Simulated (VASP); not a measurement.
Wanted: the native input for a VASP 6.6.1 run.

```yaml
Task: single point
Functional: PBE
Potentials_or_basis: VASP PAW PBE potentials, release 64 (Te, Rh_pv)
Cutoff: 520 eV
k_mesh: 8 × 8 × 5
Occupations: gaussian, width 0.02 eV
Spin: no spin polarisation
Further_INCAR_settings: ALGO = Normal; EDIFF = 1e-06
```

The structure of TeRh lies in POSCAR:

```
TeRh
3.99
    1.000000000000      0.000000000000      0.000000000000
   -0.500000000000      0.866025403784      0.000000000000
    0.000000000000      0.000000000000      1.418546365915
Te Rh
2 2
Direct
    0.6666666667      0.3333333333      0.7500000000
    0.3333333333      0.6666666667      0.2500000000
    0.0000000000      0.0000000000      0.5000000000
    0.0000000000      0.0000000000      0.0000000000
```

These files were run (other wordings do the same):

INCAR

```
SYSTEM = TeRh
ALGO     = Normal         ! electronic algorithm
EDIFF    = 1E-6           ! SCF threshold, eV
ENCUT    = 520            ! plane-wave cutoff, eV
GGA      = PE             ! functional
ISIF     = 2              ! what is computed and relaxed
ISMEAR   = 0              ! smearing method
LASPH    = .TRUE.         ! aspherical terms in the spheres
LCHARG   = .FALSE.        ! write CHGCAR
LREAL    = .FALSE.        ! projectors in reciprocal space
LWAVE    = .FALSE.        ! write WAVECAR
NELM     = 100            ! most SCF steps
PREC     = Accurate       ! precision mode
SIGMA    = 0.02           ! smearing width, eV
```

KPOINTS

```
k-points
0
G
  8 8 5
  0 0 0
```

Potentials or basis: VASP PAW PBE potentials, release 64 (Te, Rh_pv).

The run is started by

```console
$ cat potpaw_PBE.64/Te/POTCAR potpaw_PBE.64/Rh_pv/POTCAR > POTCAR
$ mpirun -np 1 vasp_std > vasp.out
```

Results of the run:

```
Pressure               : 5.6 GPa
Band gap on the k mesh : none (metal or under the smearing width)
```

It took 38 s on 1 thread of Intel(R) Xeon(R) Platinum 8488C (Sapphire Rapids), with other jobs on the host, peak memory 0.21 GiB.
